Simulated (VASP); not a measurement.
# IrPt3 (Pm-3m) in VASP: single point with PBEsol

Aim: the single point of IrPt3 with PBEsol.

Everything below comes from runs of VASP 6.6.1. Logs are shortened: lines on timing, memory, paths and dates and some standing lists are left out, and cuts for length are marked.

**1. The cell of the first run**

The structure is cubic, space group Pm-3m (No. 221). The conventional cell has a = 3.951 Å, b = 3.951 Å, c = 3.951 Å, α = 90.00°, β = 90.00°, γ = 90.00°. Ir (site symmetry m-3m) has 12 Pt at 2.79 Å within 3.7 Å. Within 3.7 Å of Pt (site symmetry 4/mmm) lie 4 Ir at 2.79 Å and 8 Pt at 2.79 Å.

**2. Single point, PBEsol**

Input file INCAR:

```
SYSTEM = IrPt3
PREC = Accurate
ENCUT = 500
EDIFF = 1E-6
ISMEAR = -1
SIGMA = 0.1
LREAL = .FALSE.
LASPH = .TRUE.
NELM = 120
ALGO = Normal
ISIF = 2
LWAVE = .FALSE.
LCHARG = .FALSE.
GGA = PS
NBANDS = 28
GGA_COMPAT = .FALSE.
```

Input file KPOINTS:

```
Automatic mesh
0
G
  5 5 5
  0 0 0
```

Input file POSCAR:

```
IrPt3
1.0
    3.9512530000      0.0000000000      0.0000000000
    0.0000000000      3.9512530000      0.0000000000
    0.0000000000      0.0000000000      3.9512530000
Ir Pt
1 3
Direct
    0.0000000000      0.0000000000      0.0000000000
    0.0000000000      0.5000000000      0.5000000000
    0.5000000000      0.0000000000      0.5000000000
    0.5000000000      0.5000000000      0.0000000000
```

Potentials or basis: VASP PAW PBE potentials, release 64 (Ir, Pt).

Started as:

```console
$ cat potpaw_PBE.64/Ir/POTCAR potpaw_PBE.64/Pt/POTCAR > POTCAR
$ mpirun -np 1 vasp_std > vasp.out
```

OUTCAR:

```text
SYSTEM = IrPt3
   PREC = Accurate
   ENCUT = 500
   EDIFF = 1E-6
   ISMEAR = -1
   LREAL = .FALSE.
   LASPH = .TRUE.
   NELM = 120
   ISIF = 2
   GGA = PS

 ion  position               nearest neighbor table
   1  0.000  0.000  0.000-   2 2.79   3 2.79   4 2.79   2 2.79   3 2.79   2 2.79   4 2.79   2 2.79
                             3 2.79   4 2.79   3 2.79   4 2.79
   2  0.000  0.500  0.500-   1 2.79   3 2.79   4 2.79   1 2.79   4 2.79   1 2.79   3 2.79   1 2.79
                             3 2.79   4 2.79   4 2.79   3 2.79
   3  0.500  0.000  0.500-   1 2.79   2 2.79   4 2.79   1 2.79   4 2.79   2 2.79   4 2.79   4 2.79
                             1 2.79   2 2.79   1 2.79   2 2.79
   4  0.500  0.500  0.000-   1 2.79   2 2.79   3 2.79   2 2.79   3 2.79   1 2.79   3 2.79   3 2.79
                             1 2.79   2 2.79   2 2.79   1 2.79

  LATTYP: Found a simple cubic cell.
 ALAT       =     3.9512530000

  Lattice vectors:

 A1 = (   3.9512530000,   0.0000000000,   0.0000000000)
 A2 = (   0.0000000000,   3.9512530000,   0.0000000000)
 A3 = (   0.0000000000,   0.0000000000,   3.9512530000)

Analysis of symmetry for initial positions (statically):
=====================================================================
 Subroutine PRICEL returns:
 Original cell was already a primitive cell.

 Routine SETGRP: Setting up the symmetry group for a
 simple cubic supercell.

 Subroutine GETGRP returns: Found 48 space group operations
 (whereof 48 operations were pure point group operations)
 out of a pool of 48 trial point group operations.

The static configuration has the point symmetry O_h .

Analysis of symmetry for dynamics (positions and initial velocities):
=====================================================================
 Subroutine PRICEL returns:
 Original cell was already a primitive cell.

 Routine SETGRP: Setting up the symmetry group for a
 simple cubic supercell.

 Subroutine GETGRP returns: Found 48 space group operations
 (whereof 48 operations were pure point group operations)
 out of a pool of 48 trial point group operations.

The dynamic configuration has the point symmetry O_h .

 Subroutine INISYM returns: Found 48 space group operations
 (whereof 48 operations are pure point group operations),
 and found     1 'primitive' translations

----------------------------------------------------------------------------------------

                                     Primitive cell

  volume of cell :      61.6885

  direct lattice vectors                    reciprocal lattice vectors
     3.951253000  0.000000000  0.000000000     0.253084275  0.000000000  0.000000000
     0.000000000  3.951253000  0.000000000     0.000000000  0.253084275  0.000000000
     0.000000000  0.000000000  3.951253000     0.000000000  0.000000000  0.253084275

  length of vectors
     3.951253000  3.951253000  3.951253000     0.253084275  0.253084275  0.253084275

  position of ions in fractional coordinates (direct lattice)
     0.000000000  0.000000000  0.000000000
     0.000000000  0.500000000  0.500000000
     0.500000000  0.000000000  0.500000000
     0.500000000  0.500000000  0.000000000

  ion indices of the primitive-cell ions
   primitive index   ion index
                 1           1
                 2           2
                 3           3
                 4           4

----------------------------------------------------------------------------------------

 KPOINTS: Automatic mesh

Automatic generation of k-mesh.
 Grid dimensions read from file:
 generate k-points for:    5    5    5

 Generating k-lattice:

  Cartesian coordinates                     Fractional coordinates (reciprocal lattice)
     0.050616855  0.000000000  0.000000000     0.200000000  0.000000000  0.000000000
     0.000000000  0.050616855  0.000000000     0.000000000  0.200000000  0.000000000
     0.000000000  0.000000000  0.050616855     0.000000000  0.000000000  0.200000000

  Length of vectors
     0.050616855  0.050616855  0.050616855

  Shift w.r.t. Gamma in fractional coordinates (k-lattice)
     0.000000000  0.000000000  0.000000000

 Subroutine IBZKPT returns following result:
 ===========================================

 Found     10 irreducible k-points:

 Following reciprocal coordinates:
            Coordinates               Weight
  0.000000  0.000000  0.000000      1.000000
  0.200000  0.000000  0.000000      6.000000
  0.400000  0.000000  0.000000      6.000000
  0.200000  0.200000  0.000000     12.000000
  0.400000  0.200000  0.000000     24.000000
  0.400000  0.400000  0.000000     12.000000
  0.200000  0.200000  0.200000      8.000000
  0.400000  0.200000  0.200000     24.000000
  0.400000  0.400000  0.200000     24.000000
  0.400000  0.400000  0.400000      8.000000
   k-points           NKPTS =     10   k-points in BZ     NKDIM =     10   number of bands    NBANDS=     28
   number of dos      NEDOS =    301   number of ions     NIONS =      4
   total plane-waves  NPLWV =  27000
   dimension x,y,z NGX =    30 NGY =   30 NGZ =   30
   dimension x,y,z NGXF=    60 NGYF=   60 NGZF=   60
   ions per type =               1   3
   NGX,Y,Z   is equivalent  to a cutoff of  12.62, 12.62, 12.62 a.u.
   NGXF,Y,Z  is equivalent  to a cutoff of  25.24, 25.24, 25.24 a.u.
 SYSTEM =  IrPt3
   PREC   = accura    normal or accurate (medium, high low for compatibility)
   ISTART =      0    job   : 0-new  1-cont  2-samecut
   ICHARG =      2    charge: 1-file 2-atom 10-const
   ISPIN  =      1    spin polarized calculation?
   LNONCOLLINEAR =      F non collinear calculations
   LSORBIT =      F    spin-orbit coupling
   LASPH  =      T    aspherical Exc in radial PAW
   ENCUT  =  500.0 eV  36.75 Ry    6.06 a.u.   7.20  7.20  7.20*2*pi/ulx,y,z
   NELM   =    120;   NELMIN=  2; NELMDL= -5     # of ELM steps
   EDIFF  = 0.1E-05   stopping-criterion for ELM
   LREAL  =      F    real-space projection
   EDIFFG = 0.1E-04   stopping-criterion for IOM
   NSW    =      0    number of steps for IOM
   IBRION =     -1    ionic relax: 0-MD 1-quasi-New 2-CG
   NFREE  =      0    steps in history (QN), initial steepest desc. (CG)
   ISIF   =      2    stress and relaxation
   ISYM   =      2    0-nonsym 1-usesym 2-fastsym
   POTIM  = 0.5000    time-step for ionic-motion
   TEBEG  =    0.0;   TEEND  =   0.0 temperature during run
   PSTRESS=    0.0 pullay stress
   NELECT =      39.0000    total number of electrons
   NUPDOWN=      -1.0000    fix difference up-down
   EMIN   =  10.00;   EMAX   =-10.00  energy-range for DOS
   EFERMI =   0.00;   METHOD = LEGACY
   ISMEAR =    -1;   SIGMA  =   0.10  broadening in eV -4-tet -1-fermi 0-gaus
   EFERMI_NEDOS =   21; number of points for ismear=-14 and -15
   IALGO  =     38    algorithm
   IMIX   =      4    mixing-type and parameters
     AMIX     =   0.40;   BMIX     =  1.00
     AMIX_MAG =   1.60;   BMIX_MAG =  1.00
  volume/ion in A,a.u.               =      15.42       104.07
  Fermi-wavevector in a.u.,A,eV,Ry     =   1.405060  2.655178 26.860534  1.974194
  Thomas-Fermi vector in A             =   2.527559
   LORBIT       =      0    0 simple, 1 ext, 2 COOP (PROOUT), +10 PAW based schemes
   GGA     = PS    functional components
   LHFCALC =     F    Hartree Fock is set to
   AEXX    =    0.0000 exact exchange contribution
   IVDW    =     0    specifies the selected vdW correction
   LEPSILON=     F    determine dielectric tensor
   LRPA    =     F    only Hartree local field effects (RPA)
 non-spin polarized calculation
  energy-cutoff  :      500.00
  volume of cell :       61.69
 maximum number of plane-waves:      1574
 NGX is ok and might be reduce to    30
   NGX = 15   NGY = 15   NGZ = 15

 number of electron      39.0000009 magnetization

 Free energy of the ion-electron system (eV)
  ---------------------------------------------------
  ext. energy  EPLUGINS =         0.00000000
  ---------------------------------------------------
  free energy    TOTEN  =       -30.35407077 eV

  energy without entropy =      -30.14523247  energy(sigma->0) =      -30.24965162

 E-fermi :  10.2960     XC(G=0): -13.5219

 val. band max:       10.2904377558   @ k =   0.2000   0.2000   0.2000
 cond. band min:      10.3142849244   @ k =   0.2000   0.2000   0.0000
 fundamental gap:      0.0238471686
 Fermi energy:        10.2960389951

 k-point     1 :       0.0000    0.0000    0.0000
  band No.  band energies     occupation
      1       0.0988      2.00000
      2       3.2531      2.00000
      3       3.3271      2.00000
      4       3.3271      2.00000
      5       3.7643      2.00000
      6       3.7643      2.00000
[... 20 lines left out ...]
     27      19.2022      0.00000
     28      21.3592      0.00000

 k-point     2 :       0.2000    0.0000    0.0000
  band No.  band energies     occupation
      1       0.6223      2.00000
      2       3.4646      2.00000
      3       3.6518      2.00000
      4       3.7173      2.00000
      5       3.9803      2.00000
      6       4.0945      2.00000
[... 20 lines left out ...]
     27      21.0090      0.00000
     28      21.0090      0.00000

 k-point     3 :       0.4000    0.0000    0.0000
  band No.  band energies     occupation
      1       2.0280      2.00000
      2       3.4017      2.00000
      3       4.4354      2.00000
      4       4.5787      2.00000
      5       4.5878      2.00000
      6       5.0658      2.00000
[... 20 lines left out ...]
     27      19.5250      0.00000
     28      19.5250      0.00000

 k-point     4 :       0.2000    0.2000    0.0000
  band No.  band energies     occupation
      1       1.1102      2.00000
      2       3.8229      2.00000
      3       3.8895      2.00000
      4       3.9084      2.00000
      5       4.2699      2.00000
      6       4.3019      2.00000
[... 144 lines left out ...]
     27      20.7126      0.00000
     28      23.0446      0.00000

 k-point     9 :       0.4000    0.4000    0.2000
  band No.  band energies     occupation
      1       3.1713      2.00000
      2       3.8834      2.00000
      3       3.8930      2.00000
      4       4.1258      2.00000
      5       5.7415      2.00000
      6       5.9142      2.00000
[... 20 lines left out ...]
     27      18.3141      0.00000
     28      20.5809      0.00000

 k-point    10 :       0.4000    0.4000    0.4000
  band No.  band energies     occupation
      1       3.0025      2.00000
      2       3.3190      2.00000
      3       3.3459      2.00000
      4       3.3459      2.00000
      5       6.2053      2.00000
      6       6.2053      2.00000
[... 20 lines left out ...]
     27      16.3026      0.00000
     28      18.0658      0.00000

------------------------ aborting loop because EDIFF is reached ----------------------------------------

  FORCE on cell =-STRESS in cart. coord.  units (eV):
  Direction    XX          YY          ZZ          XY          YZ          ZX
  --------------------------------------------------------------------------------------
  -------------------------------------------------------------------------------------
  Total       -4.3172257     -4.3172257     -4.3172257     -0.0000000      0.0000000     -0.0000000
  in kB     -112.1271607   -112.1271607   -112.1271607     -0.0000000      0.0000000     -0.0000000
  external PRESSURE =    -112.1271607 kB  Pullay stress =       0.0000000 kB

 VOLUME and BASIS-vectors are now :
 -----------------------------------------------------------------------------
  energy-cutoff  :      500.00
  volume of cell :       61.69
      direct lattice vectors                 reciprocal lattice vectors
     3.951253000  0.000000000  0.000000000     0.253084275  0.000000000  0.000000000
     0.000000000  3.951253000  0.000000000     0.000000000  0.253084275  0.000000000
     0.000000000  0.000000000  3.951253000     0.000000000  0.000000000  0.253084275

 POSITION                                       TOTAL-FORCE (eV/Angst)
 -----------------------------------------------------------------------------------
      0.00000      0.00000      0.00000         0.000000      0.000000      0.000000
      0.00000      1.97563      1.97563         0.000000      0.000000      0.000000
      1.97563      0.00000      1.97563         0.000000      0.000000      0.000000
      1.97563      1.97563      0.00000         0.000000      0.000000      0.000000
 -----------------------------------------------------------------------------------
    total drift:                                0.000000      0.000000     -0.000000

  FREE ENERGIE OF THE ION-ELECTRON SYSTEM (eV)
  ---------------------------------------------------
  free  energy   TOTEN  =       -30.3540707709 eV

  energy  without entropy=      -30.1452324749  energy(sigma->0) =      -30.24965162
```

Run time: 28 s. Hardware: 1 thread of Intel Xeon 8259CL, shared host; peak memory 0.17 GiB.

What came out:

```yaml
Free_energy: -30.3541 eV
Pressure: -11.2 GPa
Band_gap_on_the_k_mesh: zero (an odd number of electrons rules out a gap without spin polarisation)
```

Levels at points of the mesh, in eV from the Fermi level:
| k point | band 17 | band 18 | band 19 | band 20 | band 21 | band 22 |
| --- | --- | --- | --- | --- | --- | --- |
| (0.00, 0.00, 0.00) | 0.33 | 0.33 | 0.92 | 0.92 | 0.92 | 1.64 |

Caveat: the cell stands under tension; the PAW data sets were made with another functional, which shifts forces and pressure a little; spin-orbit coupling is left out, which moves the levels of the heavy elements.
